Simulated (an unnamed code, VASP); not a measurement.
# Mo: VASP beside the unnamed code, part 2 of 2

Aim: how closely do two programs agree when they are given the same cell, functional and k mesh? The cell is taken from a series of runs on this material, whose earlier steps may have relaxed, scaled, displaced or heated it; both programs get it as it stands.

VASP 6.6.1 and the unnamed code.

So far: Starting point; VASP: elastic constants, LDA.

**3. The unnamed code: elastic constants, LDA**

Level of this step: the unnamed code beside VASP: Kohn-Sham DFT, plane waves, LDA (unnamed code).

The unnamed code runs on its default PAW (the set named soft_2) files.

The same cell, functional (in two slightly different forms), mesh and smearing now go to the unnamed code, which takes its cutoff from its data sets.

input.yaml reads:

```yaml
crystal:
  lattice:
    - [-1.6030768778, 1.6030768778, 1.6030768778]
    - [1.6030768778, -1.6030768778, 1.6030768778]
    - [1.6030768778, 1.6030768778, -1.6030768778]
  atoms:
    - { symbol: Mo, position: [0.0, 0.0, 0.0] }
kpoints:
  mp_grid: { grid: [30, 30, 30] }
hamiltonian:
  xc: lda
scf:
  occupations: { method: fermi_dirac, width: 1.0 }
output:
  forces: true
  stress: true
  eigenvalues: true
elastic:
  mode: relaxed_ion
  stencil: two_point
  amplitude: 0.01
```

The run is started by

```sh
dft run input.yaml --threads 4 --pin off --max-ram 16384MiB --backend cpu --events-out ev --progress --plain --runs-dir out
```

Numbers of over 12 decimals in the logs are rounded to 6 here.

Log:

```text
band count auto-derived: 15 (N_el = 14.0; filled up to band 7; 11 by the electrons, moments and atoms)
Engine: dft, x86_64-unknown-linux-gnu
Pseudopotentials: kind: paw
Pseudopotential: Mo, paw, valence charge 14, recommended cutoff 420 eV (normal), Mo.paw
Functional definition: SPW92
  exchange = slater_x
  correlation = pw_c
Crystal: 1 atoms, lattice volume = 16.479 Å³
Basis set: ecut = 420 eV, 321 PW (Γ)
Bands: 15, of which v1, the nominal top of the filled ones, is band 7 counted from 1 (6 counted from 0)
Symmetry: 48 space group operations
Space group: Im-3m (ITA 229), of the structure as read, at distance tolerance 2.5e-5 Å
k-points: 752 of 27000
Non-local potential: Mo, projectors of the file, l = 0: 3, l = 1: 2, l = 2: 2, l = 3: 1
PAW form: soft (Blöchl's): semilocal exchange-correlation on the pseudo side does not see the compensation charge
PAW frozen core: Mo, regenerated for the run's functional, and the local potential with it (the file was generated under x = pbe(κ = 0.804, μ = 0.219515), c = pbe(β = 0.066725))
PAW one-centre angular grid: Mo, 590 points (default); XC on 64 Gauss nodes
Initial density: superposition of atomic densities (neutral atoms: chi_scale 0, normalization atom), corrected by the library's trained network
Initial wavefunctions: pseudopotential atomic-orbital guess
Functional: x = slater, c = lda
SCF iter   1: F=—  HF=-4844.417642 eV  |F-HF|=—  |Δ(HF+E_count)|=         —  Δρ=2.21e-2  dr2=5.89e-2  ethr=1.77e-3  ⟨swp⟩=4.6  Hψ=53427  notcnv=0
preconditioner: auto → none  [metal: Δε(μ)=0.013 eV  Ē_g=14.504 eV  σ=1.000 eV  W_gap=0.00  n_scr=0 (ndim 8)  ℏωp=22.4 eV  f_vac=0.000  D(μ)=1.09/eV (n_scr^D=12)]
SCF iter   2: F=—  HF=-4844.399072 eV  |F-HF|=—  |Δ(HF+E_count)|=   1.86e-2  Δρ=7.60e-3  dr2=2.54e-3  ethr=4.21e-4  ⟨swp⟩=1.4  Hψ=18339  notcnv=0
SCF iter   3: F=—  HF=-4844.398627 eV  |F-HF|=—  |Δ(HF+E_count)|=   4.45e-4  Δρ=3.41e-3  dr2=5.22e-4  ethr=1.81e-5  ⟨swp⟩=1.0  Hψ=11413  notcnv=0
SCF iter   4: F=—  HF=-4844.398549 eV  |F-HF|=—  |Δ(HF+E_count)|=   7.85e-5  Δρ=1.04e-4  dr2=5.61e-7  ethr=3.73e-6  ⟨swp⟩=1.0  Hψ=11280  notcnv=0
SCF iter   5: F=—  HF=-4844.398550 eV  |F-HF|=—  |Δ(HF+E_count)|=   1.10e-6  Δρ=2.25e-5  dr2=3.22e-8  ethr=4.01e-9  ⟨swp⟩=2.1  Hψ=17591  notcnv=0
SCF iter   6: F=—  HF=-4844.398550 eV  |F-HF|=—  |Δ(HF+E_count)|=   9.74e-9  Δρ=1.57e-6  dr2=2.28e-10  ethr=2.30e-10  ⟨swp⟩=2.6  Hψ=19299  notcnv=0
SCF iter   7: F=—  HF=-4844.398550 eV  |F-HF|=—  |Δ(HF+E_count)|=  6.37e-11  Δρ=1.66e-7  dr2=1.34e-12  ethr=1.63e-12  ⟨swp⟩=2.7  Hψ=16791  notcnv=0
SCF iter   8: F=-4844.398550 eV  HF=-4844.398550 eV  |F-HF|=9.09e-13  |Δ(HF+E_count)|=  9.09e-13  Δρ=1.16e-8  dr2=6.36e-15  ethr=1.00e-12  ⟨swp⟩=4.0  Hψ=33721  notcnv=0
SCF 1 converged in 8 iterations: F = -4844.398550 eV  dr2 = 6.36e-15
  greatest PAW one-centre occupation: 0.999 electrons in one spin orbital (limit 2), on the Mo atom at site 0 (counted from 0), in its partial waves of l = 0
Crystal: 1 atoms, lattice volume = 16.314 Å³
Symmetry: 16 space group operations
k-points: 1992 of 27000
Initial density: handed on by an earlier stage of this run
Initial wavefunctions: those handed on with the density
iter 1 solved again at ethr=6.62e-7 eV; its pass at ethr=3.10e-3 eV (dr2=9.27e-5 eV) is discarded
SCF iter   1: F=—  HF=-4844.397401 eV  |F-HF|=—  |Δ(HF+E_count)|=         —  Δρ=1.04e-3  dr2=8.05e-5  ethr=6.62e-7  ⟨swp⟩=2.3  Hψ=182815  notcnv=0
preconditioner: auto → none  [metal: Δε(μ)=0.003 eV  Ē_g=14.626 eV  σ=1.000 eV  W_gap=0.00  n_scr=0 (ndim 8)  ℏωp=22.5 eV  f_vac=0.000  D(μ)=1.06/eV (n_scr^D=12)]
[...]
SCF 2 converged in 7 iterations: F = -4844.397390 eV  dr2 = 3.92e-14
Crystal: 1 atoms, lattice volume = 16.643 Å³
[...]
preconditioner: auto → none  [metal: Δε(μ)=0.002 eV  Ē_g=14.405 eV  σ=1.000 eV  W_gap=0.00  n_scr=0 (ndim 8)  ℏωp=22.3 eV  f_vac=0.000  D(μ)=1.09/eV (n_scr^D=12)]
[...]
SCF 3 converged in 6 iterations: F = -4844.397457 eV  dr2 = 7.68e-15
Crystal: 1 atoms, lattice volume = 16.478 Å³
Symmetry: 8 space group operations
k-points: 3736 of 27000
[...]
preconditioner: auto → none  [metal: Δε(μ)=0.004 eV  Ē_g=14.515 eV  σ=1.000 eV  W_gap=0.00  n_scr=0 (ndim 8)  ℏωp=22.4 eV  f_vac=0.000  D(μ)=1.07/eV (n_scr^D=12)]
[...]
SCF iter   5: F=—  HF=-4844.398087 eV  |F-HF|=—  |Δ(HF+E_count)|=  3.35e-10  Δρ=9.30e-7  dr2=1.24e-10  ethr=6.90e-12  ⟨swp⟩=2.7  Hψ=96048  notcnv=0
SCF iter   6: F=—  HF=-4844.398087 eV  |F-HF|=—  |Δ(HF+E_count)|=  4.64e-11  Δρ=1.99e-7  dr2=2.61e-12  ethr=8.88e-13 (applied; sched 1.00e-12)  ⟨swp⟩=2.9  Hψ=94681  notcnv=0
SCF iter   7: F=-4844.398087 eV  HF=-4844.398087 eV  |F-HF|=1.82e-12  |Δ(HF+E_count)|=  9.09e-13  Δρ=2.84e-8  dr2=5.23e-14  ethr=1.00e-12  ⟨swp⟩=4.0  Hψ=167905  notcnv=0
SCF 4 converged in 7 iterations: F = -4844.398087 eV  dr2 = 5.23e-14
iter 1 solved again at ethr=6.76e-10 eV; its pass at ethr=3.10e-3 eV (dr2=9.47e-8 eV) is discarded
SCF iter   1: F=—  HF=-4844.398087 eV  |F-HF|=—  |Δ(HF+E_count)|=         —  Δρ=7.80e-5  dr2=9.45e-8  ethr=6.76e-10  ⟨swp⟩=2.1  Hψ=316643  notcnv=0
preconditioner: auto → none  [metal: Δε(μ)=0.005 eV  Ē_g=14.515 eV  σ=1.000 eV  W_gap=0.00  n_scr=0 (ndim 8)  ℏωp=22.4 eV  f_vac=0.000  D(μ)=1.07/eV (n_scr^D=12)]
SCF iter   2: F=—  HF=-4844.398087 eV  |F-HF|=—  |Δ(HF+E_count)|=   2.66e-7  Δρ=3.84e-5  dr2=1.19e-8  ethr=6.75e-10  ⟨swp⟩=1.4  Hψ=62002  notcnv=0
SCF iter   3: F=—  HF=-4844.398087 eV  |F-HF|=—  |Δ(HF+E_count)|=   8.74e-8  Δρ=1.03e-5  dr2=1.26e-9  ethr=8.52e-11  ⟨swp⟩=1.8  Hψ=72320  notcnv=0
SCF iter   4: F=—  HF=-4844.398087 eV  |F-HF|=—  |Δ(HF+E_count)|=   6.47e-9  Δρ=1.54e-6  dr2=1.47e-11  ethr=8.99e-12  ⟨swp⟩=2.2  Hψ=76026  notcnv=0
SCF iter   5: F=—  HF=-4844.398087 eV  |F-HF|=—  |Δ(HF+E_count)|=  1.56e-10  Δρ=1.52e-7  dr2=3.36e-13  ethr=1.05e-13 (applied; sched 1.00e-12)  ⟨swp⟩=1.1  Hψ=57058  notcnv=0
SCF iter   6: F=-4844.398087 eV  HF=-4844.398087 eV  |F-HF|=9.09e-13  |Δ(HF+E_count)|=  1.82e-12  Δρ=5.53e-9  dr2=2.04e-15  ethr=1.00e-12  ⟨swp⟩=4.0  Hψ=149253  notcnv=0
SCF 5 converged in 6 iterations: F = -4844.398087 eV  dr2 = 2.04e-15
SCF converged after 8 iterations
Free energy (F): -4844.398550 eV
Harris-Foulkes:  -4844.398550 eV  (|F-HF|=9.09e-13)
Internal energy: -4840.842215 eV  (E = F + TS)
E sigma→0 (E₀):  -4842.620382 eV
Entropy (-TS):   -3.556335 eV (-3556.335 meV/atom)
Fermi energy:    19.540397 eV
--- Per-component energies (eV) ---
  E_band       = -69.786819
  E_kinetic    = 442.054213
  E_local      = -833.379262  (includes V_loc(G=0)·N_el)
  E_nonlocal   = 149.405269
  E_hartree    = 273.857774
  E_xc         = -181.571464
  E_vxc        = -227.549955  (∫ρ·V_xc dr)
  E_paw        = -3089.899455  (= ΣΔE_a)
  E_vpaw       = -148.032661  (= ΣTr[D̂ρ^β])
  E_aug_tail   = 0.000029  (compensation charges beyond the density's cutoff)
  E_ewald      = -1601.782134
  E_core_change = 0.472816  (= ΣΔE_core)
  E_smearing   = -3.556335  (= −TS)
  E_closure    = 0.000000  (closes the sum)
  Σ components = -4844.398550   (vs F -4844.398550, Δ=0.00e0)
--- Forces (eV/Å), atoms counted from 1 ---
  atom   1  Mo    -0.00000000     0.00000000     0.00000000
  max |Σ_I F_I| component: 1.34e-32 eV/Å
--- Stress (GPa, compression-positive) ---
       -0.002990       0.000000       0.000000
        0.000000      -0.002990      -0.000000
       -0.000000       0.000000      -0.002990
  P = ⅓ Tr σ = -0.0030 GPa (-0.030 kbar)
--- Band table (eV; the first three rows and the last of 752) ---
  k-point 0: bands = [... 3 lower, -14.6715, 12.4930, 18.4495, 18.4495, 18.4495, 21.2952, 21.2952, 34.1866, ... 4 higher]
  k-point 1: bands = [... 3 lower, -14.6716, 12.5402, 18.4230, 18.4456, 18.4932, 21.2550, 21.2960, 34.2220, ... 4 higher]
  k-point 2: bands = [... 3 lower, -14.6719, 12.6797, 18.3457, 18.4315, 18.6236, 21.1461, 21.2988, 34.3208, ... 4 higher]
  k-point 751: bands = [... 3 lower, -15.5166, 14.5915, 14.5915, 23.5033, 23.5033, 23.5033, 28.2150, 28.2150, ... 4 higher]
--- Elastic constants: 2 strain directions × 2 members + reference (group order 48) ---
  dense FFT box of the reference and of every strained cell: 20×20×20
  strains applied: 11, 23; error gains: componentwise 1.00 (the most a stress slope's error grows in a printed constant), spectral 1.73 (1 for all six strains in a standard setting)
  C = ∂σ_k/∂η_j (tension-positive GPa; Voigt order 11 22 33 23 13 12):
       219.113    156.209    156.209      0.000      0.000      0.000
       156.209    219.113    156.209     -0.000      0.000      0.000
       156.209    156.209    219.113     -0.000      0.000      0.000
        -0.000      0.000     -0.000     89.901     -0.000     -0.000
         0.000      0.000      0.000      0.000     89.901     -0.000
        -0.000      0.000      0.000     -0.000      0.000     89.901
  reference stress σ⁰ (GPa):      0.003      0.003      0.003      0.000      0.000     -0.000
  C* (energy form; C + prestress term) asymmetry max|C*_kj − C*_jk| = 2.842e-14 GPa — a small one proves nothing (zero by symmetry where the batch's group is 432, −43m or m−3m); a large one is finite-difference/SCF noise where every solve meets its electron count
  moduli (Voigt/Reuss/Hill, GPa): K = 177.18/177.18/177.18   G = 66.52/51.57/59.04   E = 159.43   ν = 0.350
  mechanically stable: yes (min eigenvalue of sym C = 62.90 GPa)
  strain η (Voigt 11):  stress-route row diagonal C_11 = 219.11 GPa, energy-path curvature d²(F+E_count+ΔE)/dδ²/Ω₀ = 218.98 GPa
         δ    σ_11 (GPa)             F (eV)   n_scf  n_hpsi   n_pw
    -1.000e-2      -2.2962       -4844.3973898       7  493128    333   relax 0 steps, max|allowed force component| 0.00e0 eV/Å
     1.000e-2       2.0861       -4844.3974573       6  429195    337   relax 0 steps, max|allowed force component| 0.00e0 eV/Å
  strain η (Voigt 23):  stress-route row diagonal C_44 = 89.90 GPa, energy-path curvature d²(F+E_count+ΔE)/dδ²/Ω₀ = 89.89 GPa
         δ    σ_23 (GPa)             F (eV)   n_scf  n_hpsi   n_pw
    -1.000e-2      -0.8990       -4844.3980874       7  931056    335   relax 0 steps, max|allowed force component| 0.00e0 eV/Å
     1.000e-2       0.8990       -4844.3980874       6  778550    335   relax 0 steps, max|allowed force component| 0.00e0 eV/Å
```

Elapsed: 27 s, on 4 threads of Intel Xeon Platinum 8488C (Sapphire Rapids), shared host; peak memory 1.2 GiB.

The column dr2 measures how far the density is from self-consistency, as an energy; F and HF (Harris–Foulkes) agree once it is small.

**4. Comparison**

Known differences besides the potentials themselves: the cutoff is 420 eV in the unnamed code and 500 eV in VASP; VASP's log shows a relativistic correction to its local exchange, the unnamed code's none; VASP takes each elastic constant from one size of strain, the unnamed code from those that its log lists. Total energies have different zeros and are not compared.

Compared:

| quantity | unnamed code | VASP | difference |
| --- | --- | --- | --- |
| C11 (GPa) | 219.1 | 220.8 | -0.76 % |
| C22 (GPa) | 219.1 | 220.8 | -0.76 % |
| C33 (GPa) | 219.1 | 220.8 | -0.76 % |
| C12 (GPa) | 156.2 | 157.5 | -0.84 % |
| C13 (GPa) | 156.2 | 157.5 | -0.84 % |
| C23 (GPa) | 156.2 | 157.5 | -0.84 % |
| C44 (GPa) | 89.9 | 90.3 | -0.49 % |
| C55 (GPa) | 89.9 | 90.3 | -0.49 % |
| C66 (GPa) | 89.9 | 90.3 | -0.49 % |

**5. Results**

```json
{
 "difference in C12 (elastic constants, LDA)": "-0.84 %"
}
```

**Reading.** The difference in C12 is -0.84 % (elastic constants, LDA), within the 5 % picked in this series as the mark of a large difference. How closely two codes agree says nothing of how well the functional describes the real material.

[Lines on the potential files, build, host, timing and source positions are cut from VASP's logs without a mark.]

[Logs are printed without paths, hosts, clocks, repeated set-up lines and the standing remarks that a program may print on its own settings, such as how far it seeks lower states.]

[Hosts, paths, dates, database ids (printed as entryN), source tags and the programs' standing remarks are cut or masked in the printed files.]

[VASP runs that did not converge can be left out without a line of their own.]
